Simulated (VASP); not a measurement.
# Be3N2 (R3m) in VASP: a series of runs, part 2 of 2

VASP 6.6.1. The steps go on from the part before.

### Step 3. Relaxation of cell and atoms, PBEsol

This run uses another cell than the first one, of 6.80 Å³/atom.

INCAR reads:

```
PREC     = Accurate       # precision mode
ENCUT    = 600            # plane-wave cutoff, eV
EDIFF    = 1E-6           # SCF threshold, eV
ISMEAR   = 0              # smearing method
SIGMA    = 0.02           # smearing width, eV
LREAL    = False          # projectors in reciprocal space
LASPH    = True           # aspherical terms in the spheres
NELM     = 100            # most SCF steps
ALGO     = Normal         # electronic algorithm
ISIF     = 3              # what is computed and relaxed
LWAVE    = False          # write WAVECAR
LCHARG   = False          # write CHGCAR
GGA      = PS             # functional
IBRION   = 2              # ionic algorithm
NSW      = 100            # ionic steps
EDIFFG   = -0.005         # ionic threshold
```

KPOINTS reads:

```
regular mesh
0
Gamma
  9 9 9
```

POSCAR reads:

```
Be3N2
1.0
    1.4198050555      0.8197248310      4.8662156628
   -1.4198050555      0.8197248310      4.8662156628
    0.0000000000     -1.6394496620      4.8662156628
Be N
3 2
Direct
    0.8590010800      0.8590010800      0.8590010800
    0.3176945600      0.3176945600      0.3176945600
    0.0888067700      0.0888067700      0.0888067700
    0.2041626800      0.2041626800      0.2041626800
    0.7084349100      0.7084349100      0.7084349100
```

Potentials or basis: VASP PAW PBE potentials, release 64 (Be, N).

The run is started by

```bash
cat potpaw_PBE.64/Be/POTCAR potpaw_PBE.64/N/POTCAR > POTCAR
mpirun -np 1 vasp_std > vasp.out
```

OUTCAR:

```text
PREC = Accurate
   ENCUT = 600
   EDIFF = 1E-6
   ISMEAR = 0
   LREAL = False
   LASPH = True
   NELM = 100
   ISIF = 3
   GGA = PS
   IBRION = 2
   NSW = 100
   EDIFFG = -0.005

 ion  position               nearest neighbor table
   1  0.859  0.859  0.859-   4 1.65   4 1.65   4 1.65   3 2.23   3 2.23   3 2.23
   2  0.318  0.318  0.318-   4 1.66   5 1.84   5 1.84   5 1.84   3 2.24   3 2.24   3 2.24
   3  0.089  0.089  0.089-   4 1.68   5 1.78   5 1.78   5 1.78   1 2.23   1 2.23   1 2.23   2 2.24
                             2 2.24   2 2.24
   4  0.204  0.204  0.204-   1 1.65   1 1.65   1 1.65   2 1.66   3 1.68
   5  0.708  0.708  0.708-   3 1.78   3 1.78   3 1.78   2 1.84   2 1.84   2 1.84

  LATTYP: Found a trigonal (rhomboedric) cell.
 ALAT       =     5.1349634927
 COS(alpha) =     0.8470981601

  Lattice vectors:

 A1 = (   1.4198050555,   0.8197248310,   4.8662156628)
 A2 = (  -1.4198050555,   0.8197248310,   4.8662156628)
 A3 = (   0.0000000000,  -1.6394496620,   4.8662156628)

Analysis of symmetry for initial positions (statically):
=====================================================================
 Subroutine PRICEL returns:
 Original cell was already a primitive cell.

 Routine SETGRP: Setting up the symmetry group for a
 trigonal (rhombohedral) supercell.

 Subroutine GETGRP returns: Found  6 space group operations
 (whereof  6 operations were pure point group operations)
 out of a pool of 12 trial point group operations.

The static configuration has the point symmetry C_3v.

Analysis of symmetry for dynamics (positions and initial velocities):
=====================================================================
 Subroutine PRICEL returns:
 Original cell was already a primitive cell.

 Routine SETGRP: Setting up the symmetry group for a
 trigonal (rhombohedral) supercell.

 Subroutine GETGRP returns: Found  6 space group operations
 (whereof  6 operations were pure point group operations)
 out of a pool of 12 trial point group operations.

The dynamic configuration has the point symmetry C_3v.

 Subroutine INISYM returns: Found  6 space group operations
 (whereof  6 operations are pure point group operations),
 and found     1 'primitive' translations

----------------------------------------------------------------------------------------

                                     Primitive cell

  volume of cell :      33.9813

  direct lattice vectors                    reciprocal lattice vectors
     1.419805055  0.819724831  4.866215663     0.352161022  0.203320261  0.068499499
    -1.419805055  0.819724831  4.866215663    -0.352161022  0.203320261  0.068499499
     0.000000000 -1.639449662  4.866215663     0.000000000 -0.406640522  0.068499499

  length of vectors
     5.134963493  5.134963493  5.134963493     0.412369610  0.412369610  0.412369610

  position of ions in fractional coordinates (direct lattice)
     0.859001080  0.859001080  0.859001080
     0.317694560  0.317694560  0.317694560
     0.088806770  0.088806770  0.088806770
     0.204162680  0.204162680  0.204162680
     0.708434910  0.708434910  0.708434910

  ion indices of the primitive-cell ions
   primitive index   ion index
                 1           1
                 2           2
                 3           3
                 4           4
[... 79 lines left out ...]
   ISIF   =      3    stress and relaxation
   ISYM   =      2    0-nonsym 1-usesym 2-fastsym
   POTIM  = 0.5000    time-step for ionic-motion
   TEBEG  =    0.0;   TEEND  =   0.0 temperature during run
   PSTRESS=    0.0 pullay stress
   NELECT =      16.0000    total number of electrons
   NUPDOWN=      -1.0000    fix difference up-down
   EMIN   =  10.00;   EMAX   =-10.00  energy-range for DOS
   EFERMI =   0.00;   METHOD = LEGACY
   ISMEAR =     0;   SIGMA  =   0.02  broadening in eV -4-tet -1-fermi 0-gaus
   EFERMI_NEDOS =   21; number of points for ismear=-14 and -15
   IALGO  =     38    algorithm
   IMIX   =      4    mixing-type and parameters
     AMIX     =   0.40;   BMIX     =  1.00
     AMIX_MAG =   1.60;   BMIX_MAG =  1.00
  volume/ion in A,a.u.               =       6.80        45.86
  Fermi-wavevector in a.u.,A,eV,Ry     =   1.273606  2.406766 22.069625  1.622072
  Thomas-Fermi vector in A             =   2.406420
   LORBIT       =      0    0 simple, 1 ext, 2 COOP (PROOUT), +10 PAW based schemes
   GGA     = PS    functional components
   LHFCALC =     F    Hartree Fock is set to
   AEXX    =    0.0000 exact exchange contribution
   IVDW    =     0    specifies the selected vdW correction
   LEPSILON=     F    determine dielectric tensor
   LRPA    =     F    only Hartree local field effects (RPA)
 conjugate gradient relaxation of ions
 non-spin polarized calculation
 Gauss-broadening in eV      SIGMA  =   0.02
  energy-cutoff  :      600.00
  volume of cell :       33.98
 maximum number of plane-waves:      1146
 NGX is ok and might be reduce to    42
   NGX = 21   NGY = 21   NGZ = 21

--------------------------------------- Ionic step        1  -------------------------------------------

 number of electron      15.9999999 magnetization

 Free energy of the ion-electron system (eV)
  ---------------------------------------------------
  ext. energy  EPLUGINS =         0.00000000
  ---------------------------------------------------
  free energy    TOTEN  =       -34.70856216 eV

  energy without entropy =      -34.70856216  energy(sigma->0) =      -34.70856216

------------------------ aborting loop because EDIFF is reached ----------------------------------------

  FORCE on cell =-STRESS in cart. coord.  units (eV):
  Direction    XX          YY          ZZ          XY          YZ          ZX
  --------------------------------------------------------------------------------------
  -------------------------------------------------------------------------------------
  Total       -0.1468318     -0.1468318     -0.2427048      0.0000000      0.0000000     -0.0000000
  in kB       -6.9229528     -6.9229528    -11.4432554      0.0000000      0.0000000     -0.0000000
  external PRESSURE =      -8.4297203 kB  Pullay stress =       0.0000000 kB
[... 98 lines left out ...]
  FREE ENERGIE OF THE ION-ELECTRON SYSTEM (eV)
  ---------------------------------------------------
  free  energy   TOTEN  =       -34.7089767746 eV

  energy  without entropy=      -34.7089767746  energy(sigma->0) =      -34.70897677

[... ionic steps 4 to 7 ...]

--------------------------------------- Ionic step        8  -------------------------------------------

 number of electron      15.9999999 magnetization

------------------------ aborting loop because EDIFF is reached ----------------------------------------
[... 73 lines left out ...]
--------------------------------------- Ionic step       10  -------------------------------------------

 number of electron      15.9999999 magnetization

 Free energy of the ion-electron system (eV)
  ---------------------------------------------------
  ext. energy  EPLUGINS =         0.00000000
  ---------------------------------------------------
  free energy    TOTEN  =       -34.70899456 eV

  energy without entropy =      -34.70899456  energy(sigma->0) =      -34.70899456

 E-fermi :   6.0457     XC(G=0): -11.5489

 val. band max:        5.9215067905   @ k =   0.0000   0.0000   0.0000
 cond. band min:       8.7525301501   @ k =  -0.4444  -0.4444   0.1111
 fundamental gap:      2.8310233596
 Fermi energy:         6.0457210139

 k-point     1 :       0.0000    0.0000    0.0000
  band No.  band energies     occupation
      1     -10.5414      2.00000
      2      -8.3096      2.00000
      3      -1.7489      2.00000
      4       4.7169      2.00000
      5       4.7169      2.00000
      6       5.4705      2.00000
      7       5.9215      2.00000
      8       5.9215      2.00000
      9      11.9180      0.00000
     10      13.6938      0.00000
     11      14.1909      0.00000
     12      14.1909      0.00000
[... 331 lines left out ...]
 k-point    24 :       0.4444    0.4444    0.0000
  band No.  band energies     occupation
      1      -8.2836      2.00000
      2      -7.5123      2.00000
      3      -1.5866      2.00000
      4       0.2946      2.00000
      5       2.2432      2.00000
      6       2.4516      2.00000
      7       4.6113      2.00000
      8       4.8590      2.00000
      9       8.8404      0.00000
     10      13.5889      0.00000
     11      14.7222      0.00000
     12      15.5111      0.00000

 [... further k-points ...]

------------------------ aborting loop because EDIFF is reached ----------------------------------------

  FORCE on cell =-STRESS in cart. coord.  units (eV):
  Direction    XX          YY          ZZ          XY          YZ          ZX
  --------------------------------------------------------------------------------------
  -------------------------------------------------------------------------------------
  Total        0.0015615      0.0015615      0.0038475     -0.0000000     -0.0000000      0.0000000
  in kB        0.0739194      0.0739194      0.1821311     -0.0000000     -0.0000000      0.0000000
  external PRESSURE =       0.1099900 kB  Pullay stress =       0.0000000 kB
[... 20 lines left out ...]
  FREE ENERGIE OF THE ION-ELECTRON SYSTEM (eV)
  ---------------------------------------------------
  free  energy   TOTEN  =       -34.7089945567 eV

  energy  without entropy=      -34.7089945567  energy(sigma->0) =      -34.70899456

 reached required accuracy - stopping structural energy minimisation
```

It took 2.9 min on 1 thread of Intel Xeon 6975P-C (Granite Rapids), shared host; peak memory 0.27 GiB.

Results:

* Free energy: -34.7090 eV
* Relaxed volume: 6.77 Å³/atom
* Relaxed cell: a = 5.124 Å, b = 5.124 Å, c = 5.124 Å, α = 32.14°, β = 32.14°, γ = 32.14°
* Space group after relaxing (to 0.1 Å): R3m (No. 160)
* Energy gained by relaxing: 0.1 meV/atom
* Ionic steps: 10
* Pressure after relaxing: 0.0 GPa
* Largest force after relaxing: 0.004 eV/Å
* Band gap on the k mesh: 2.83 eV (least direct gap 3.98 eV)

Forces on the atoms (eV/Å):
```
Be   0.000  0.000 -0.004
Be   0.000  0.000 -0.003
Be   0.000  0.000  0.002
N    0.000  0.000  0.001
N    0.000  0.000  0.004
```

The path:
```
step  energy change (eV)  largest force (eV/Å)  pressure (GPa)  volume (Å³)
   1              0.0000                0.0390           -0.84        33.98
   2             -0.0004                0.0288            0.31        33.81
   3             -0.0004                0.0111            0.00        33.85
   4             -0.0004                0.0098           -0.01        33.85
   5             -0.0004                0.0059           -0.01        33.85
   6             -0.0004                0.0057           -0.02        33.85
   7             -0.0004                0.0129            0.01        33.84
   8             -0.0004                0.0067            0.00        33.85
   9             -0.0004                0.0061            0.00        33.85
  10             -0.0004                0.0040            0.01        33.85
```

Final structure:
```xyz
5
Lattice="1.4186 0.8190 4.8552 -1.4186 0.8190 4.8552 0.0000 -1.6380 4.8552" Properties=species:S:1:pos:R:3 pbc="T T T"
Be    0.0000    0.0000   12.5112
Be    0.0000    0.0000    4.6267
Be    0.0000    0.0000    1.2944
N     0.0000    0.0000    2.9742
N     0.0000    0.0000   10.3190
```

Caveat: the PAW data sets were made with another functional, which shifts forces and pressure a little; an odd mesh through Γ misses points on the zone boundary, where band edges can lie.

### Step 4. Single point, PBEsol

This run uses another cell than the first one, of 6.13 Å³/atom.

INCAR reads:

```
SYSTEM = Be3N2
PREC = Accurate ; ENCUT = 520
EDIFF = 1E-7 ; ISMEAR = 0
SIGMA = 0.01 ; LREAL = .FALSE.
LASPH = .TRUE. ; NELM = 100
ALGO = Normal ; ISIF = 2
LWAVE = .FALSE. ; LCHARG = .FALSE.
GGA = PS ; NBANDS = 16
```

KPOINTS reads:

```
regular mesh
0
G
  9 9 9
  0 0 0
```

POSCAR reads:

```
Be3N2
1.0
    1.3755977346      0.7942017224      4.6734168655
   -1.3755977346      0.7942017224      4.6734168655
    0.0000000000     -1.5884034448      4.6734168655
Be N
3 2
Direct
    0.8576492226      0.8576492226      0.8576492226
    0.3183579864      0.3183579864      0.3183579864
    0.0887616905      0.0887616905      0.0887616905
    0.2046152511      0.2046152511      0.2046152511
    0.7087158493      0.7087158493      0.7087158493
```

The run is started by

```bash
cat potpaw_PBE.64/Be/POTCAR potpaw_PBE.64/N/POTCAR > POTCAR
mpirun -np 1 vasp_std > vasp.out
```

Run time: 49 s. Hardware: 1 thread of Intel Xeon 6975P-C (Granite Rapids), shared host; peak memory 0.23 GiB.

Results (log left out):

| Item | Value |
| --- | --- |
| Free energy | -34.4615 eV |
| Pressure | 25.8 GPa |
| Largest force | 0.016 eV/Å |
| Band gap on the k mesh | 2.91 eV (least direct gap 4.21 eV) |

Forces in eV/Å, atoms in the order of the input:
```
Be   0.000  0.000 -0.003
Be   0.000  0.000 -0.004
Be   0.000  0.000 -0.009
N    0.000  0.000  0.016
N    0.000  0.000 -0.001
```

Stress tensor (GPa, compression positive):
```
25.83  0.00  0.00
 0.00 25.83  0.00
 0.00  0.00 25.73
```

Levels at points of the mesh, in eV from the valence-band top:
```csv
k point,band 6,band 7,band 8,band 9,band 10,band 11
"(0.00, 0.00, 0.00)",-0.48,0.00,0.00,7.10,8.40,8.47
```

Caveat: the cell stands under pressure; the PAW data sets were made with another functional, which shifts forces and pressure a little; an odd mesh through Γ misses points on the zone boundary, where band edges can lie.

### Step 5. The runs side by side

| task | cell | cutoff (eV) | smearing | gap on the mesh (eV) | pressure (GPa) | largest force (eV/Å) |
| --- | --- | --- | --- | --- | --- | --- |
| single point | a = 5.121 Å, angles 32.1°, 5 atoms, atomic positions A | 520 | gaussian 0.02 eV | 2.83 | 0.6 | 0.01 |
| relaxation of cell and atoms | relaxed from a = 5.135 Å, angles 32.1°, 5 atoms, atomic positions A | 600 | gaussian 0.02 eV | 2.83 | 0.0 | - |
| single point | a = 4.936 Å, angles 32.4°, 5 atoms, atomic positions B | 520 | gaussian 0.01 eV | 2.91 | 25.8 | 0.02 |

Alike in all rows: level PBEsol; potentials or basis VASP PAW PBE potentials, release 64 (Be, N); no spin polarisation; k mesh 9 × 9 × 9.

Caveats: the PAW data sets were made with another functional, which shifts forces and pressure a little; an odd mesh through Γ misses points on the zone boundary, where band edges can lie; the cell stands under pressure (at least some runs).

Absolute energies hang on the potentials; compare differences alone.
